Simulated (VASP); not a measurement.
# EuAsO3 (Pm-3m) in VASP: a series of runs

EuAsO3 is run at these levels: LDA; tasks: single point.

Program: VASP 6.6.1. These are calculated values, not measurements. Logs are shortened: lines on timing, memory, paths and dates and some standing lists are left out, and cuts for length are marked.

**1. The cell of the first run**

It takes space group Pm-3m (No. 221, cubic). The conventional cell has a = 3.998 Å, b = 3.998 Å, c = 3.998 Å, α = 90.00°, β = 90.00°, γ = 90.00°. Within 3.7 Å of Eu (site symmetry m-3m) lie 12 O at 2.83 Å and 8 As at 3.46 Å. As (site symmetry m-3m) has 6 O at 2.00 Å within 2.6 Å. O (site symmetry 4/mmm) has 2 As at 2.00 Å within 2.6 Å.

**2. Single point, LDA, collinear spin, ferromagnetic start**

File INCAR:

```
SYSTEM = EuAsO3
PREC = Accurate ; ENCUT = 520
EDIFF = 1E-6 ; ISMEAR = -1
SIGMA = 0.05 ; LREAL = .FALSE.
LASPH = .TRUE. ; NELM = 150
ALGO = Normal ; ISIF = 2
LWAVE = .FALSE. ; LCHARG = .FALSE.
ISPIN = 2 ; MAGMOM = 4.9 0 0 0 0
LORBIT = 11 ; LMAXMIX = 6
GGA = CA ; NBANDS = 32
```

File KPOINTS:

```
Automatic mesh
0
G
  7 7 7
  0 0 0
```

File POSCAR:

```
EuAsO3
1.0
    3.9984520000      0.0000000000      0.0000000000
    0.0000000000      3.9984520000      0.0000000000
    0.0000000000      0.0000000000      3.9984520000
Eu As O
1 1 3
Direct
    0.0000000000      0.0000000000      0.0000000000
    0.5000000000      0.5000000000      0.5000000000
    0.5000000000      0.5000000000      0.0000000000
    0.5000000000      0.0000000000      0.5000000000
    0.0000000000      0.5000000000      0.5000000000
```

Potentials or basis: VASP PAW PBE potentials, release 64 (Eu, As, O).

Started as:

```sh
$ cat potpaw_PBE.64/Eu/POTCAR potpaw_PBE.64/As/POTCAR potpaw_PBE.64/O/POTCAR > POTCAR
$ mpirun -np 1 vasp_std > vasp.out
```

OUTCAR:

```text
SYSTEM = EuAsO3
   PREC = Accurate
   ENCUT = 520
   EDIFF = 1E-6
   ISMEAR = -1
   LREAL = .FALSE.
   LASPH = .TRUE.
   NELM = 150
   ISIF = 2
   ISPIN = 2
   LORBIT = 11
   GGA = CA

 ion  position               nearest neighbor table
   1  0.000  0.000  0.000-
   2  0.500  0.500  0.500-   3 2.00   4 2.00   5 2.00   3 2.00   4 2.00   5 2.00
   3  0.500  0.500  0.000-   2 2.00   2 2.00
   4  0.500  0.000  0.500-   2 2.00   2 2.00
   5  0.000  0.500  0.500-   2 2.00   2 2.00

  LATTYP: Found a simple cubic cell.
 ALAT       =     3.9984520000

  Lattice vectors:

 A1 = (   3.9984520000,   0.0000000000,   0.0000000000)
 A2 = (   0.0000000000,   3.9984520000,   0.0000000000)
 A3 = (   0.0000000000,   0.0000000000,   3.9984520000)

Analysis of symmetry for initial positions (statically):
=====================================================================
 Subroutine PRICEL returns:
 Original cell was already a primitive cell.

 Routine SETGRP: Setting up the symmetry group for a
 simple cubic supercell.

 Subroutine GETGRP returns: Found 48 space group operations
 (whereof 48 operations were pure point group operations)
 out of a pool of 48 trial point group operations.

The static configuration has the point symmetry O_h .

Analysis of symmetry for dynamics (positions and initial velocities):
=====================================================================
 Subroutine PRICEL returns:
 Original cell was already a primitive cell.

 Routine SETGRP: Setting up the symmetry group for a
 simple cubic supercell.

 Subroutine GETGRP returns: Found 48 space group operations
 (whereof 48 operations were pure point group operations)
 out of a pool of 48 trial point group operations.

The dynamic configuration has the point symmetry O_h .

Analysis of structural, dynamic, and magnetic symmetry:
=====================================================================
 Subroutine PRICEL returns:
 Original cell was already a primitive cell.

 Routine SETGRP: Setting up the symmetry group for a
 simple cubic supercell.

 Subroutine GETGRP returns: Found 48 space group operations
 (whereof 48 operations were pure point group operations)
 out of a pool of 48 trial point group operations.

The overall configuration has the point symmetry O_h .

 Subroutine INISYM returns: Found 48 space group operations
 (whereof 48 operations are pure point group operations),
 and found     1 'primitive' translations

----------------------------------------------------------------------------------------

                                     Primitive cell

  volume of cell :      63.9257

  direct lattice vectors                    reciprocal lattice vectors
     3.998452000  0.000000000  0.000000000     0.250096787  0.000000000  0.000000000
     0.000000000  3.998452000  0.000000000     0.000000000  0.250096787  0.000000000
     0.000000000  0.000000000  3.998452000     0.000000000  0.000000000  0.250096787

  length of vectors
     3.998452000  3.998452000  3.998452000     0.250096787  0.250096787  0.250096787

  position of ions in fractional coordinates (direct lattice)
     0.000000000  0.000000000  0.000000000
     0.500000000  0.500000000  0.500000000
     0.500000000  0.500000000  0.000000000
     0.500000000  0.000000000  0.500000000
     0.000000000  0.500000000  0.500000000

  ion indices of the primitive-cell ions
   primitive index   ion index
                 1           1
                 2           2
                 3           3
                 4           4
                 5           5

----------------------------------------------------------------------------------------

 KPOINTS: Automatic mesh

Automatic generation of k-mesh.
 Grid dimensions read from file:
 generate k-points for:    7    7    7

 Generating k-lattice:

  Cartesian coordinates                     Fractional coordinates (reciprocal lattice)
     0.035728112  0.000000000  0.000000000     0.142857143  0.000000000  0.000000000
     0.000000000  0.035728112  0.000000000     0.000000000  0.142857143  0.000000000
     0.000000000  0.000000000  0.035728112     0.000000000  0.000000000  0.142857143

  Length of vectors
     0.035728112  0.035728112  0.035728112

  Shift w.r.t. Gamma in fractional coordinates (k-lattice)
     0.000000000  0.000000000  0.000000000

 Subroutine IBZKPT returns following result:
 ===========================================

 Found     20 irreducible k-points:

 Following reciprocal coordinates:
            Coordinates               Weight
  0.000000  0.000000  0.000000      1.000000
  0.142857  0.000000  0.000000      6.000000
  0.285714  0.000000  0.000000      6.000000
  0.428571  0.000000  0.000000      6.000000
  0.142857  0.142857  0.000000     12.000000
  0.285714  0.142857  0.000000     24.000000
[... 12 lines left out ...]
  0.428571  0.428571  0.285714     24.000000
  0.428571  0.428571  0.428571      8.000000
   k-points           NKPTS =     20   k-points in BZ     NKDIM =     20   number of bands    NBANDS=     32
   number of dos      NEDOS =    301   number of ions     NIONS =      5
   total plane-waves  NPLWV =  27000
   dimension x,y,z NGX =    30 NGY =   30 NGZ =   30
   dimension x,y,z NGXF=    60 NGYF=   60 NGZF=   60
   ions per type =               1   1   3
   NGX,Y,Z   is equivalent  to a cutoff of  12.47, 12.47, 12.47 a.u.
   NGXF,Y,Z  is equivalent  to a cutoff of  24.95, 24.95, 24.95 a.u.
 SYSTEM =  EuAsO3
   PREC   = accura    normal or accurate (medium, high low for compatibility)
   ISTART =      0    job   : 0-new  1-cont  2-samecut
   ICHARG =      2    charge: 1-file 2-atom 10-const
   ISPIN  =      2    spin polarized calculation?
   LNONCOLLINEAR =      F non collinear calculations
   LSORBIT =      F    spin-orbit coupling
   LASPH  =      T    aspherical Exc in radial PAW
   ENCUT  =  520.0 eV  38.22 Ry    6.18 a.u.   7.43  7.43  7.43*2*pi/ulx,y,z
   NELM   =    150;   NELMIN=  2; NELMDL= -5     # of ELM steps
   EDIFF  = 0.1E-05   stopping-criterion for ELM
   LREAL  =      F    real-space projection
   EDIFFG = 0.1E-04   stopping-criterion for IOM
   NSW    =      0    number of steps for IOM
   IBRION =     -1    ionic relax: 0-MD 1-quasi-New 2-CG
   NFREE  =      0    steps in history (QN), initial steepest desc. (CG)
   ISIF   =      2    stress and relaxation
   ISYM   =      2    0-nonsym 1-usesym 2-fastsym
   POTIM  = 0.5000    time-step for ionic-motion
   TEBEG  =    0.0;   TEEND  =   0.0 temperature during run
   PSTRESS=    0.0 pullay stress
   NELECT =      40.0000    total number of electrons
   NUPDOWN=      -1.0000    fix difference up-down
   EMIN   =  10.00;   EMAX   =-10.00  energy-range for DOS
   EFERMI =   0.00;   METHOD = LEGACY
   ISMEAR =    -1;   SIGMA  =   0.05  broadening in eV -4-tet -1-fermi 0-gaus
   EFERMI_NEDOS =   21; number of points for ismear=-14 and -15
   IALGO  =     38    algorithm
   IMIX   =      4    mixing-type and parameters
     AMIX     =   0.40;   BMIX     =  1.00
     AMIX_MAG =   1.60;   BMIX_MAG =  1.00
  volume/ion in A,a.u.               =      12.79        86.28
  Fermi-wavevector in a.u.,A,eV,Ry     =   1.400241  2.646073 26.676620  1.960676
  Thomas-Fermi vector in A             =   2.523221
   LORBIT       =     11    0 simple, 1 ext, 2 COOP (PROOUT), +10 PAW based schemes
   GGA     = CA    functional components
   LHFCALC =     F    Hartree Fock is set to
   AEXX    =    0.0000 exact exchange contribution
   IVDW    =     0    specifies the selected vdW correction
   LEPSILON=     F    determine dielectric tensor
   LRPA    =     F    only Hartree local field effects (RPA)
 spin polarized calculation
  energy-cutoff  :      520.00
  volume of cell :       63.93
 maximum number of plane-waves:      1743
 NGX is ok and might be reduce to    30
   NGX = 15   NGY = 15   NGZ = 15

 number of electron      39.9999979 magnetization       6.6515037

 Free energy of the ion-electron system (eV)
  ---------------------------------------------------
  ext. energy  EPLUGINS =         0.00000000
  ---------------------------------------------------
  free energy    TOTEN  =       -43.86832842 eV

  energy without entropy =      -43.81157161  energy(sigma->0) =      -43.83995001

 E-fermi :   5.1745     XC(G=0): -11.7082

 val. band max:        5.1521190235   @ k =   0.4286   0.2857   0.0000
 cond. band min:       5.2600831229   @ k =   0.4286   0.2857   0.1429
 fundamental gap:      0.1079640993
 Fermi energy:         5.1744703123

 spin component 1

 k-point     1 :       0.0000    0.0000    0.0000
  band No.  band energies     occupation
      1     -35.9018      1.00000
      2     -15.5900      1.00000
      3     -14.7148      1.00000
      4     -14.7148      1.00000
      5     -14.7148      1.00000
      6     -12.7035      1.00000
[... 689 lines left out ...]
     31      10.6631      0.00000
     32      10.6631      0.00000
 Fermi energy:         5.1744703123

 spin component 2

 k-point     1 :       0.0000    0.0000    0.0000
  band No.  band energies     occupation
      1     -33.1608      1.00000
      2     -15.5983      1.00000
      3     -12.7369      1.00000
      4     -12.7369      1.00000
      5     -12.6982      1.00000
      6     -12.6982      1.00000
[... 689 lines left out ...]
     31      11.6821      0.00000
     32      11.6822      0.00000

------------------------ aborting loop because EDIFF is reached ----------------------------------------

  FORCE on cell =-STRESS in cart. coord.  units (eV):
  Direction    XX          YY          ZZ          XY          YZ          ZX
  --------------------------------------------------------------------------------------
  -------------------------------------------------------------------------------------
  Total       -3.6761603     -3.6761603     -3.6761603     -0.0000000     -0.0000000      0.0000000
  in kB      -92.1360008    -92.1360008    -92.1360008     -0.0000000     -0.0000000      0.0000000
  external PRESSURE =     -92.1360008 kB  Pullay stress =       0.0000000 kB

 VOLUME and BASIS-vectors are now :
 -----------------------------------------------------------------------------
  energy-cutoff  :      520.00
  volume of cell :       63.93
      direct lattice vectors                 reciprocal lattice vectors
     3.998452000  0.000000000  0.000000000     0.250096787  0.000000000  0.000000000
     0.000000000  3.998452000  0.000000000     0.000000000  0.250096787  0.000000000
     0.000000000  0.000000000  3.998452000     0.000000000  0.000000000  0.250096787

 POSITION                                       TOTAL-FORCE (eV/Angst)
 -----------------------------------------------------------------------------------
      0.00000      0.00000      0.00000         0.000000      0.000000      0.000000
      1.99923      1.99923      1.99923         0.000000      0.000000      0.000000
      1.99923      1.99923      0.00000         0.000000      0.000000      0.000000
      1.99923      0.00000      1.99923         0.000000      0.000000      0.000000
      0.00000      1.99923      1.99923         0.000000      0.000000      0.000000
 -----------------------------------------------------------------------------------
    total drift:                                0.000000      0.000000     -0.000000

  FREE ENERGIE OF THE ION-ELECTRON SYSTEM (eV)
  ---------------------------------------------------
  free  energy   TOTEN  =       -43.8683284173 eV

  energy  without entropy=      -43.8115716052  energy(sigma->0) =      -43.83995001

 total charge

# of ion       s       p       d       f       tot
--------------------------------------------------
    1        2.008   5.692   0.244   6.599  14.542
    2        1.353   1.024   0.215   0.000   2.592
    3        1.565   3.393   0.000   0.000   4.958
    4        1.565   3.393   0.000   0.000   4.958
    5        1.565   3.393   0.000   0.000   4.958
--------------------------------------------------
tot          8.057  16.893   0.458   6.599  32.007

 magnetization (x)

# of ion       s       p       d       f       tot
--------------------------------------------------
    1       -0.011  -0.092   0.034   6.552   6.483
    2       -0.011  -0.003  -0.000   0.000  -0.014
    3       -0.000  -0.023   0.000   0.000  -0.023
    4       -0.000  -0.023   0.000   0.000  -0.023
    5       -0.000  -0.023   0.000   0.000  -0.023
--------------------------------------------------
tot         -0.023  -0.162   0.034   6.552   6.401
```

Wall time 1.9 min (1 thread of Intel Xeon 8481C, shared host); peak memory 0.22 GiB.

Results:

```
Free energy                                           : -43.8683 eV
Pressure                                              : -9.2 GPa
Net moment                                            : 6.65 μB per cell
Site moments                                          : Eu +6.48; As -0.01; O -0.02 μB
Valence electrons inside the program's atomic spheres : Eu 14.54; As 2.59; O 4.96
```

Caveat: the cell stands under tension; the PAW data sets were made with another functional, which shifts forces and pressure a little; spin-orbit coupling is left out, which moves the levels of the heavy elements; a cell with one magnetic atom can't hold antiferromagnetic order, which such compounds often take; semilocal functionals describe open f shells poorly, which spoils levels, moments and volumes. The state reached can hang on the start; a lower one may exist.

**3. Single point, LDA, collinear spin, ferromagnetic start**

File INCAR:

```
PREC     = Accurate       # precision mode
ENCUT    = 520            # plane-wave cutoff, eV
EDIFF    = 1E-7           # SCF threshold, eV
ISMEAR   = -1             # smearing method
SIGMA    = 0.05           # smearing width, eV
LREAL    = F              # projectors in reciprocal space
LASPH    = T              # aspherical terms in the spheres
NELM     = 150            # most SCF steps
ALGO     = Normal         # electronic algorithm
ISIF     = 2              # what is computed and relaxed
LWAVE    = F              # write WAVECAR
LCHARG   = F              # write CHGCAR
ISPIN    = 2              # spin polarisation
MAGMOM   = 4.9 0 0 0 0    # initial moments
LORBIT   = 11             # projections on sites
LMAXMIX  = 6              # l up to which the mixer works
GGA      = CA             # functional
NBANDS   = 32             # bands
```

File KPOINTS:

```
Automatic mesh
0
Gamma
  7 7 7
```

POSCAR is that of step 2.

Potentials or basis: VASP PAW PBE potentials, release 64 (Eu, As, O).

Started as:

```sh
$ cat potpaw_PBE.64/Eu/POTCAR potpaw_PBE.64/As/POTCAR potpaw_PBE.64/O/POTCAR > POTCAR
$ mpirun -np 1 vasp_std > vasp.out
```

Wall time 2.6 min (1 thread of Intel Xeon 8481C, shared host); peak memory 0.22 GiB.

The run converged. Its results:

| Property | Result |
| --- | --- |
| Free energy | -43.8683 eV |
| Pressure | -9.3 GPa |
| Net moment | 6.65 μB per cell |
| Site moments | Eu +6.49; As -0.01; O -0.02 μB |
| Valence electrons inside the program's atomic spheres | Eu 14.54; As 2.59; O 4.96 |

Levels at points of the mesh, in eV from the Fermi level:
Spin up:
```tsv
k point	band 22	band 23	band 24	band 25	band 26	band 27
(0.00, 0.00, 0.00)	-0.03	-0.03	-0.03	1.76	1.76	2.79
```
Spin down:
| k point | band 13 | band 14 | band 15 | band 16 | band 17 | band 18 | band 19 | band 20 | band 21 | band 22 |
| --- | --- | --- | --- | --- | --- | --- | --- | --- | --- | --- |
| (0.00, 0.00, 0.00) | -3.37 | -3.37 | -2.96 | -2.96 | -2.96 | 2.38 | 2.38 | 3.24 | 4.09 | 4.23 |

Caveat: the cell stands under tension; the PAW data sets were made with another functional, which shifts forces and pressure a little; spin-orbit coupling is left out, which moves the levels of the heavy elements; a cell with one magnetic atom can't hold antiferromagnetic order, which such compounds often take; semilocal functionals describe open f shells poorly, which spoils levels, moments and volumes. With open d or f shells a metallic result of LDA can be an artefact of self-interaction; +U or a hybrid may open a gap.
